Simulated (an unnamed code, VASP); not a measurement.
# Sn2Pt: VASP beside the unnamed code, part 2 of 2

Aim: how closely do two programs agree when they are given the same cell, functional and k mesh? The two relaxations start from unlike cells of this crystal (the structure described is the unnamed code's start), so only their ends are compared.

VASP 6.6.1 and the unnamed code.

So far: Set-up; the unnamed code: relaxation of cell and atoms, BLYP with D3(BJ); VASP: relaxation of cell and atoms, BLYP with D3(BJ); Differences.

## (5) VASP: relaxation of cell and atoms, BLYP

Level of this step: BLYP; plane waves and PAW (Sn_d, Pt) (VASP).

The relaxed volume is the usual yardstick between codes: in a stiff, nearly cubic crystal its relative difference is about their pressure difference at one cell divided by the bulk modulus.

Input file INCAR:

```
SYSTEM = Sn2Pt
PREC = Accurate
ENCUT = 500
EDIFF = 1E-07
NELM = 120
ISMEAR = 0
SIGMA = 0.1
LREAL = .FALSE.
ALGO = Normal
GGA = B5
ALDAX = 1
AGGAX = 1
AGGAC = 1
ALDAC = 0
NBANDS = 25
LASPH = .TRUE.
LORBIT = 11
LWAVE = .FALSE.
LCHARG = .FALSE.
ISIF = 3
IBRION = 2
NSW = 80
EDIFFG = -0.005
GGA_COMPAT = .FALSE.
NELMIN = 4
KPAR = 2
```

Input file POSCAR:

```
Sn2Pt
1.0
    0.0000000000      3.3583590236      3.3583590236
    3.3583590236      0.0000000000      3.3583590236
    3.3583590236      3.3583590236      0.0000000000
Sn Pt
2 1
Direct
    0.2500000000      0.2500000000      0.2500000000
    0.7500000000      0.7500000000      0.7500000000
    0.0000000000      0.0000000000      0.0000000000
```

Input file KPOINTS:

```
Automatic mesh
0
Gamma
10 10 10
0 0 0
```

Potentials, in the order of the species: Sn_d and Pt (PBE family, release 64).

Launch:

```console
$ mpirun -np 2 vasp_std
```

Numbers of over 12 decimals in the logs are rounded to 6 here.

What it wrote:

```text
[banner, memory and clock lines left out]
running    2 mpi-ranks, on    1 nodes
[...]
[... a notice as in an earlier step ...]

 LDA part: xc-table for (Slater(with rela. corr.)+VWN5), standard interpolation
 POSCAR, INCAR and KPOINTS ok, starting setup
[...]
entering main loop
       N       E                     dE             d eps       ncg     rms          rms(c)
DAV:   1     0.339598346215E+03    0.33960E+03   -0.18833E+04  2433   0.216E+03
DAV:   2     0.257571997335E+02   -0.31384E+03   -0.30568E+03  2398   0.510E+02
DAV:   3    -0.116091670417E+02   -0.37366E+02   -0.36769E+02  2913   0.158E+02
DAV:   4    -0.127918178161E+02   -0.11827E+01   -0.11798E+01  2611   0.308E+01
[...]
DAV:  12    -0.124848185426E+02    0.25567E-05   -0.16243E-05  2916   0.414E-02    0.603E-03
DAV:  13    -0.124848182524E+02    0.29025E-06   -0.13884E-06  2166   0.729E-03    0.801E-04
DAV:  14    -0.124848181903E+02    0.62071E-07   -0.75059E-08  1995   0.228E-03
   1 F= -.12484818E+02 E0= -.12481160E+02  d E =-.124848E+02
[...]
N       E                     dE             d eps       ncg     rms          rms(c)
DAV:   1    -0.124854597383E+02   -0.64149E-03   -0.12283E-02  2615   0.145E+00    0.148E-01
DAV:   2    -0.124849419431E+02    0.51780E-03   -0.19890E-03  2509   0.442E-01    0.641E-02
DAV:   3    -0.124848476083E+02    0.94335E-04   -0.23688E-04  2790   0.169E-01    0.291E-02
DAV:   4    -0.124848232206E+02    0.24388E-04   -0.81135E-05  3075   0.110E-01    0.524E-03
DAV:   5    -0.124848237143E+02   -0.49365E-06   -0.52670E-06  2713   0.254E-02    0.312E-03
DAV:   6    -0.124848240971E+02   -0.38278E-06   -0.45232E-07  2192   0.498E-03    0.101E-03
DAV:   7    -0.124848242388E+02   -0.14177E-06   -0.42494E-08  1206   0.181E-03    0.335E-04
DAV:   8    -0.124848242719E+02   -0.33049E-07   -0.20205E-08  1198   0.131E-03
   2 F= -.12484824E+02 E0= -.12481187E+02  d E =-.608160E-05
 trial-energy change:   -0.000006  1 .order   -0.000008   -0.000028    0.000013
 step:   0.6315(harm=  0.6891)  dis= 0.00000  next Energy=   -12.484827 (dE=-0.852E-05)
 reached required accuracy - stopping structural energy minimisation
```

Parts of OUTCAR (step 5):

```text
  Total        0.0109377      0.0109377      0.0109377      0.0000000      0.0000000     -0.0000000
  in kB        0.2315981      0.2315981      0.2315981      0.0000000      0.0000000     -0.0000000
  external PRESSURE =       0.2315981 kB  Pullay stress =       0.0000000 kB

 POSITION                                       TOTAL-FORCE (eV/Angst)
 -----------------------------------------------------------------------------------
      1.67852      1.67852      1.67852        -0.000000      0.000000     -0.000000
      5.03557      5.03557      5.03557         0.000000     -0.000000      0.000000
      3.35705      6.71410      3.35705         0.000000      0.000000      0.000000
 -----------------------------------------------------------------------------------
    total drift:                                0.000000      0.000000      0.000000

  FREE ENERGIE OF THE ION-ELECTRON SYSTEM (eV)
  ---------------------------------------------------
  free  energy   TOTEN  =       -12.4848242719 eV

  energy  without entropy=      -12.4775491020  energy(sigma->0) =      -12.48118669

[... 2 parts as in an earlier step ...]

[... 2 further parts left out ...]
[key lines of the parts left out:]
E-fermi :   8.1723
```

## (6) the unnamed code: relaxation of cell and atoms, BLYP

Its own start cell and the same functional (in two slightly different forms), mesh and smearing now go to the unnamed code, which takes its cutoff from its data sets.

The two relaxations start from unlike cells of this crystal, so only their ends are compared.

Input file input.yaml:

```yaml
crystal:
  lattice:
    - [0.0, 3.2195, 3.2195]
    - [3.2195, 0.0, 3.2195]
    - [3.2195, 3.2195, 0.0]
  atoms:
    - { symbol: Sn, position: [0.25, 0.25, 0.25] }
    - { symbol: Sn, position: [0.75, 0.75, 0.75] }
    - { symbol: Pt, position: [0.0, 0.0, 0.0] }
kpoints:
  mp_grid: { grid: [10, 10, 10] }
hamiltonian:
  xc: blyp
scf:
  occupations: { method: gaussian, width: 0.1 }
output:
  forces: true
  stress: true
  eigenvalues: true
  write_density: true
  write_potential: true
  elf: true
  volumetric_format: npy
relax:
  adjacent_minimum: "off"
  f_tol: 0.005
  max_steps: 60
  cell: { stress_tol: 0.03 }
```

Launch:

```console
$ dft run input.yaml --threads 4 --pin off --max-ram 8192MiB --backend cpu --events-out ev --progress --plain --runs-dir out
```

What it wrote:

```text
[...]
Crystal: 3 atoms, lattice volume = 66.741 Å³
Basis set: ecut = 420 eV, 1291 PW (Γ), exchange–correlation on 64×64×64 points (8 copies of the dense FFT grid, shifted against one another)
Bands: 28, of which v1, the nominal top of the filled ones, is band 23 counted from 1 (22 counted from 0)
Symmetry: 48 space group operations
[...]
k-points: 47 of 1000
[...]
--- Relaxed structure (4 steps of the walk, 4 accepted, 1 SCFs on fresh bases) ---
[...]
cell:  # Å, volume = 75.5326 Å³
    - [0, 3.355069, 3.355069]
    - [3.355069, 0, 3.355069]
    - [3.355069, 3.355069, 0]
  atoms:
    - { symbol: Sn, position: [0.25, 0.25, 0.25] }
    - { symbol: Sn, position: [0.750000, 0.750000, 0.750000] }
    - { symbol: Pt, position: [0, 0, 0] }
[key lines of the parts left out:]
SCF converged after 6 iterations
Free energy (F): -24631.403484 eV
Fermi energy:    12.570912 eV
P = ⅓ Tr σ = 0.0052 GPa (0.052 kbar)
```

Elapsed: 4.1 s, on 4 threads of Intel Xeon 6975P-C (Granite Rapids), shared host; peak memory 0.51 GiB.

## (7) Comparison

What differs besides the data sets and the points named for the pairs above, as far as they apply: the data sets hold 46 valence electrons in the unnamed code (on its default PAW (the set named soft_2) files) and 38 in VASP. Total energies have different zeros and are not compared.

Both answers:

| quantity | unnamed code | VASP | difference |
| --- | --- | --- | --- |
| volume (Å³) | 75.53 | 75.67 | -0.18 % |
| edge a after relaxation, in the typed setting (Å) | 4.745 | 4.748 | -0.06 % |

## (8) Outcome

* difference in volume (relaxation of cell and atoms, BLYP with D3(BJ)): -0.31 %
* difference in volume (relaxation of cell and atoms, BLYP): -0.18 %

What this shows: The difference in volume is -0.31 % (relaxation of cell and atoms, BLYP with D3(BJ)), within the 1.2 % picked in this series as the mark of a large difference, as far as the stopping tolerances let one tell. The data sets hold unlike numbers of valence electrons (46 in the unnamed code and 38 in VASP), so part of the differences may come from the potentials. 1 further pair of this series is not shown here. How closely two codes agree says nothing of how well the functional describes the real material.

[Lines on the potential files, build, host, timing and source positions are cut from VASP's logs without a mark.]

[Logs are printed without paths, hosts, clocks, repeated set-up lines and the standing remarks that a program may print on its own settings, such as how far it seeks lower states.]

[Hosts, paths, dates, database ids (printed as entryN), source tags and the programs' standing remarks are cut or masked in the printed files.]

[VASP runs that did not converge can be left out without a line of their own.]
